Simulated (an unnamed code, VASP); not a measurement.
**Cross-check of GdZn between VASP and the unnamed code**

Aim: how closely do two programs agree when they are given the same cell, functional and k mesh? The cell is taken from a series of VASP runs on this material, whose earlier steps may have relaxed, scaled or displaced it; both programs get it as it stands.

Main program and level: unnamed code; plane waves, with VASP 6.6.1 beside it; relaxation of cell and atoms at PBE and relaxation of cell and atoms at r2SCAN.

**1. Set-up**

The structure is cubic, space group Pm-3m (No. 221). The conventional cell has a = 3.602 Å, b = 3.602 Å, c = 3.602 Å, α = 90.00°, β = 90.00°, γ = 90.00°. Gd has 8 Zn at 3.12 Å nearest. Zn has 8 Gd at 3.12 Å nearest. Farther neighbours are not listed.

**2. The unnamed code: relaxation of cell and atoms, PBE**

The unnamed code runs on its default PAW (the set named soft_2) files.

The relaxed volume is the usual yardstick between codes: its relative difference is about their pressure difference at one cell divided by the bulk modulus.

The input, input.yaml:

```yaml
crystal:
  lattice:
    - [3.6023209038, 0.0, 0.0]
    - [0.0, 3.6023209038, 0.0]
    - [0.0, 0.0, 3.6023209038]
  atoms:
    - { symbol: Gd, position: [0.0, 0.0, 0.0], spin: 7.0 }
    - { symbol: Zn, position: [0.5, 0.5, 0.5] }
hamiltonian:
  xc: pbe
  pseudopotentials: { kind: paw }
magnetization:
  spin_polarized: true
kpoints:
  mp_grid: { grid: [12, 12, 12] }
scf:
  occupations: { method: methfessel_paxton, width: 0.15 }
relax:
  f_tol: 0.01
  max_steps: 60
  cell: { stress_tol: 0.05 }
output:
  forces: true
  stress: true
```

On the command line:

```sh
> dft run input.yaml --threads 4 --pin off --max-ram 9216MiB --backend cpu --events-out ev --progress --plain --runs-dir out
```

Numbers of over 12 decimals in the logs are rounded to 6 here.

The log of the run:

```text
Engine: dft, aarch64-unknown-linux-gnu
Pseudopotentials: kind: paw
Pseudopotential: Gd, paw, valence charge 18, recommended cutoff 420 eV (normal), Gd.paw
Pseudopotential: Zn, paw, valence charge 12, recommended cutoff 420 eV (normal), Zn.paw
Functional definition: PBE
  parameter kappa = 0.804
  parameter beta = 0.066725
  exchange = pbe_x(kappa = kappa, mu = beta*pi^2/3)
  correlation = pbe_c(beta = beta)
Crystal: 2 atoms, lattice volume = 46.746 Å³
Basis set: ecut = 420 eV, 925 PW (Γ), exchange–correlation on 50×50×50 points (8 copies of the dense FFT grid, shifted against one another)
Bands: 23, of which v1, the nominal top of the filled ones, is band 15 counted from 1 (14 counted from 0)
Symmetry: 48 space group operations
Space group: Pm-3m (ITA 221), of the structure as read, at distance tolerance 3.6e-5 Å
Magnetic group: BNS 221.92 (UNI 1594), of the structure as read, at distance tolerance 3.6e-5 Å
k-points: 84 of 1728
Non-local potential: Gd, projectors of the file, l = 0: 3, l = 1: 2, l = 2: 2, l = 3: 3
Non-local potential: Zn, projectors of the file, l = 0: 2, l = 1: 2, l = 2: 3, l = 3: 1
PAW form: soft (Blöchl's): semilocal exchange-correlation on the pseudo side does not see the compensation charge
PAW one-centre angular grid: Gd, 590 points (default); XC on 64 Gauss nodes
PAW one-centre angular grid: Zn, 590 points (default); XC on 64 Gauss nodes
Initial density: superposition of atomic densities (chi_scale 0.1, normalization cell)
Starting moments: Σ|m| = 7 μB on 1 of 2 sites
Initial wavefunctions: pseudopotential atomic-orbital guess
Functional: x = pbe(κ = 0.804, μ = 0.219515), c = pbe(β = 0.066725)
iter 1 solved again at ethr=2.95e-3 eV; its pass at ethr=3.10e-3 eV (dr2=8.84e-1 eV) is discarded
SCF iter   1: F=—  HF=-12651.994962 eV  |F-HF|=—  |Δ(HF+E_count)|=         —  Δρ=3.24e-2 (↑2.28e-2 ↓3.24e-2)  dr2=8.89e-1  dr2_m=9.30e-2  M=7.124 μB ∫|m|=7.136 μB  β_m=0.30  ethr=2.95e-3  ⟨swp⟩=1.0  Hψ=22388  notcnv=0
Mixer restart at iter 1: flushing history
preconditioner: auto → Kerker (q_TF=auto, 2.534 Å⁻¹)  [metal: Δε(μ)=0.001 eV  Ē_g=9.976 eV  σ=0.150 eV  W_gap=0.01  n_scr=18 (ndim 8)  ℏωp=28.7 eV  f_vac=0.000  D(μ)=2.93/eV (n_scr^D=26)]
spin=Collinear: Kerker preconditioning applied to the charge; magnetization (m = ρ↑ − ρ↓) channel mixes plain (no charge-response kernel on spin).
SCF iter   2: F=—  HF=-12651.882153 eV  |F-HF|=—  |Δ(HF+E_count)|=   1.13e-1  Δρ=2.14e-2 (↑1.02e-2 ↓2.14e-2)  dr2=2.53e-1  dr2_m=6.49e-2  M=7.149 μB ∫|m|=7.164 μB  β_m=0.46  ethr=2.95e-3  ⟨swp⟩=2.0  Hψ=6975  notcnv=0
SCF iter   3: F=—  HF=-12651.925657 eV  |F-HF|=—  |Δ(HF+E_count)|=   4.35e-2  Δρ=1.46e-2 (↑6.99e-3 ↓1.46e-2)  dr2=1.29e-1  dr2_m=2.81e-2  M=7.219 μB ∫|m|=7.235 μB  β_m=0.53  ethr=8.44e-4  ⟨swp⟩=2.5  Hψ=7256  notcnv=0  defer=43
SCF iter   4: F=—  HF=-12651.969173 eV  |F-HF|=—  |Δ(HF+E_count)|=   4.35e-2  Δρ=4.99e-3 (↑2.95e-3 ↓4.99e-3)  dr2=1.98e-2  dr2_m=2.18e-3  M=7.340 μB ∫|m|=7.356 μB  β_m=0.79  ethr=4.30e-4  ⟨swp⟩=2.2  Hψ=7588  notcnv=0  defer=50
SCF iter   5: F=—  HF=-12651.979366 eV  |F-HF|=—  |Δ(HF+E_count)|=   1.02e-2  Δρ=1.19e-3 (↑1.19e-3 ↓9.76e-4)  dr2=9.82e-4  dr2_m=1.81e-4  M=7.421 μB ∫|m|=7.435 μB  β_m=0.83  ethr=6.60e-5  ⟨swp⟩=2.0  Hψ=8379  notcnv=0  defer=50
SCF iter   6: F=—  HF=-12651.979446 eV  |F-HF|=—  |Δ(HF+E_count)|=   7.92e-5  Δρ=4.53e-4 (↑4.53e-4 ↓3.35e-4)  dr2=1.80e-4  dr2_m=1.69e-5  M=7.436 μB ∫|m|=7.450 μB  β_m=0.75  ethr=3.27e-6  ⟨swp⟩=2.0  Hψ=6375  notcnv=0  defer=50
SCF iter   7: F=—  HF=-12651.967937 eV  |F-HF|=—  |Δ(HF+E_count)|=         —  Δρ=7.23e-4 (↑3.67e-4 ↓7.23e-4)  dr2=2.18e-4  dr2_m=7.56e-5  M=7.452 μB ∫|m|=7.466 μB  β_m=0.75  ethr=6.01e-7  ⟨swp⟩=2.0  Hψ=6425  notcnv=0  defer=50
Mixer restart at iter 7: flushing history
iteration 7: the input's own smearing fills from here on; a Gaussian of 0.15 eV has filled iterations ahead of it
SCF iter   8: F=—  HF=-12651.968015 eV  |F-HF|=—  |Δ(HF+E_count)|=   7.76e-5  S|Δr|=    0.00e0  Δρ=3.88e-4 (↑2.56e-4 ↓3.88e-4)  dr2=1.63e-4  dr2_m=3.59e-6  M=7.450 μB ∫|m|=7.463 μB  β_m=0.64  ethr=6.01e-7  ⟨swp⟩=2.0  Hψ=6349  notcnv=0  defer=50
SCF iter   9: F=—  HF=-12651.967967 eV  |F-HF|=—  |Δ(HF+E_count)|=   4.82e-5  S|Δr|=    0.00e0  Δρ=3.85e-4 (↑1.70e-4 ↓3.85e-4)  dr2=8.66e-5  dr2_m=1.46e-5  M=7.457 μB ∫|m|=7.470 μB  β_m=0.61  ethr=5.43e-7  ⟨swp⟩=2.0  Hψ=6195  notcnv=0  defer=50
SCF iter  10: F=—  HF=-12651.967925 eV  |F-HF|=—  |Δ(HF+E_count)|=   4.16e-5  S|Δr|=    0.00e0  Δρ=1.58e-4 (↑1.12e-4 ↓1.58e-4)  dr2=1.99e-5  dr2_m=2.17e-6  M=7.457 μB ∫|m|=7.470 μB  β_m=0.52  ethr=2.89e-7  ⟨swp⟩=2.1  Hψ=5473  notcnv=0  defer=50
SCF iter  11: F=—  HF=-12651.967921 eV  |F-HF|=—  |Δ(HF+E_count)|=   4.21e-6  S|Δr|=    0.00e0  Δρ=3.82e-5 (↑3.64e-5 ↓3.82e-5)  dr2=2.40e-6  dr2_m=1.30e-7  M=7.458 μB ∫|m|=7.470 μB  β_m=0.76  ethr=6.65e-8  ⟨swp⟩=2.6  Hψ=6173  notcnv=0  defer=50
SCF iter  12: F=—  HF=-12651.967921 eV  |F-HF|=—  |Δ(HF+E_count)|=   6.24e-7  S|Δr|=    0.00e0  Δρ=7.63e-6 (↑6.43e-6 ↓7.63e-6)  dr2=1.13e-7  dr2_m=2.39e-9  M=7.458 μB ∫|m|=7.471 μB  β_m=0.81  ethr=8.01e-9  ⟨swp⟩=2.5  Hψ=6317  notcnv=0  defer=50
SCF iter  13: F=-12651.967921 eV  HF=-12651.967921 eV  |F-HF|=4.99e-9  |Δ(HF+E_count)|=   4.12e-8  S|Δr|=    0.00e0  Δρ=2.45e-6 (↑1.76e-6 ↓2.45e-6)  dr2=2.84e-9  dr2_m=1.08e-9  M=7.458 μB ∫|m|=7.471 μB  ethr=3.33e-10  ⟨swp⟩=4.3  Hψ=12069  notcnv=0
SCF 1 converged in 13 iterations: F = -12651.967921 eV  dr2 = 2.84e-9
  greatest PAW one-centre occupation: 0.999 electrons in one spin orbital (limit 2), on the Gd atom at site 0 (counted from 0), in its partial waves of l = 0
relax step   1: F+E_penalty+E_count = -12651.96792142 eV  Δ(F+E_penalty+E_count) = +0.000e0 eV  max|allowed force component| = 3.297e-29 eV/Å  Δτ_max = 0.0000 Å  P = +0.197 GPa  Ω = 46.746 Å³  (13 SCF iters, dr2 threshold 1.00e-7 eV, accepted)
[...]
relax step   2: F+E_penalty+E_count = -12651.96795369 eV  Δ(F+E_penalty+E_count) = -3.227e-5 eV  max|allowed force component| = 9.368e-31 eV/Å  Δτ_max = 0.0000 Å  P = -0.044 GPa  Ω = 46.954 Å³  energy of the carried Pulay correction = -6.615e-5 eV  (6 SCF iters, dr2 threshold 9.69e-8 eV, accepted)
[...]
relax step   3: F+E_penalty+E_count = -12651.96801767 eV  Δ(F+E_penalty+E_count) = -6.398e-5 eV  max|allowed force component| = 1.085e-30 eV/Å  Δτ_max = 0.0000 Å  P = -0.043 GPa  Ω = 46.954 Å³  stress off target by 4.34e-2 GPa  SCF on the basis re-selected at this cell (its energy is not comparable with the rows above)  (8 SCF iters)
basis re-selected at this cell: Δ(F+E_penalty+E_count) = -6.398e-5 eV, ΔP = +0.001 GPa vs the last step (what re-selecting the basis moved, of the pressure what is left beyond the Pulay correction that the steps carried, after the strain that the cell walked since its last selection, with what the two solves' SCF thresholds leave and, on support functions, any second-order correction that the steps lacked; it is no m [...]
SCF converged after 8 iterations
Stability not checked: this state was not tested for a lower state beside it, because cold or Methfessel-Paxton smearing, or corrected tetrahedra, fill the levels in a way that the test cannot read (fill_not_monotonic; see scf.lower_state_search)
Magnetization: 7.4580 μB (18.7290 up, 11.2710 down)
Absolute magnetization: 7.4713 μB (∫|ρ↑−ρ↓|, with the PAW one-centre terms)
Spin contamination: 0.0227 ħ² per cell (⟨S²⟩ above its minimum at these occupations)
Per-site moments (μB) at R_I (Å): [(7.130921, 1.288778), (0.026141, 1.288778)]
Free energy (F): -12651.968018 eV
Harris-Foulkes:  -12651.968018 eV  (|F-HF|=9.09e-12)
Internal energy: -12651.967239 eV  (E = F + TS)
E sigma→0 (E₀):  -12651.967823 eV
Entropy (-TS):   -0.000779 eV (-0.389 meV/atom)
Fermi energy:    12.036935 eV
--- Per-component energies (eV) ---
  E_band       = 33.561394
  E_kinetic    = 533.694099
  E_local      = -3597.876797  (includes V_loc(G=0)·N_el)
  E_nonlocal   = 898.634050
  E_hartree    = 1498.968677
  E_xc         = -371.122090
  E_vxc        = -305.628727  (∫ρ·V_xc dr)
  E_paw        = -8272.858341  (= ΣΔE_a)
  E_vpaw       = -493.198275  (= ΣTr[D̂ρ^β])
  E_aug_tail   = -0.000352  (compensation charges beyond the density's cutoff)
  E_ewald      = -3341.406486
  E_smearing   = -0.000779  (= −TS)
  E_closure    = 0.000000  (closes the sum)
  Σ components = -12651.968018   (vs F -12651.968018, Δ=0.00e0)
--- Forces (eV/Å), atoms counted from 1 ---
  atom   1  Gd    -0.00000000    -0.00000000     0.00000000
  atom   2  Zn     0.00000000     0.00000000    -0.00000000
  max |Σ_I F_I| component: 2.04e-30 eV/Å
--- Stress (GPa, compression-positive) ---
       -0.043397      -0.000000      -0.000000
       -0.000000      -0.043397       0.000000
       -0.000000       0.000000      -0.043397
  P = ⅓ Tr σ = -0.0434 GPa (-0.434 kbar)
--- Relaxed structure (2 steps of the walk, 2 accepted, 1 SCFs on fresh bases) ---
  F+E_penalty+E_count = -12651.96801767 eV   max|allowed force component| = 1.085e-30 eV/Å   (the final SCF, on the basis selected at the relaxed cell)
  cell:  # Å, volume = 46.9538 Å³
    - [3.607643, 0, 0]
    - [0, 3.607643, 0.0]
    - [0, 0.0, 3.607643]
  atoms:
    - { symbol: Gd, position: [0, 0, 0] }
    - { symbol: Zn, position: [0.5, 0.5, 0.5] }
```

It took 11 s on 4 threads of Arm Neoverse V1, shared host; peak memory 0.47 GiB; 39 s of CPU time.

(Continued in part 2 of 2.)

[Lines on the potential files, build, host, timing and source positions are cut from VASP's logs without a mark.]

[Logs are printed without paths, hosts, clocks, repeated set-up lines and the standing remarks that a program may print on its own settings, such as how far it seeks lower states.]

[Hosts, paths, dates, database ids (printed as entryN), source tags and the programs' standing remarks are cut or masked in the printed files.]
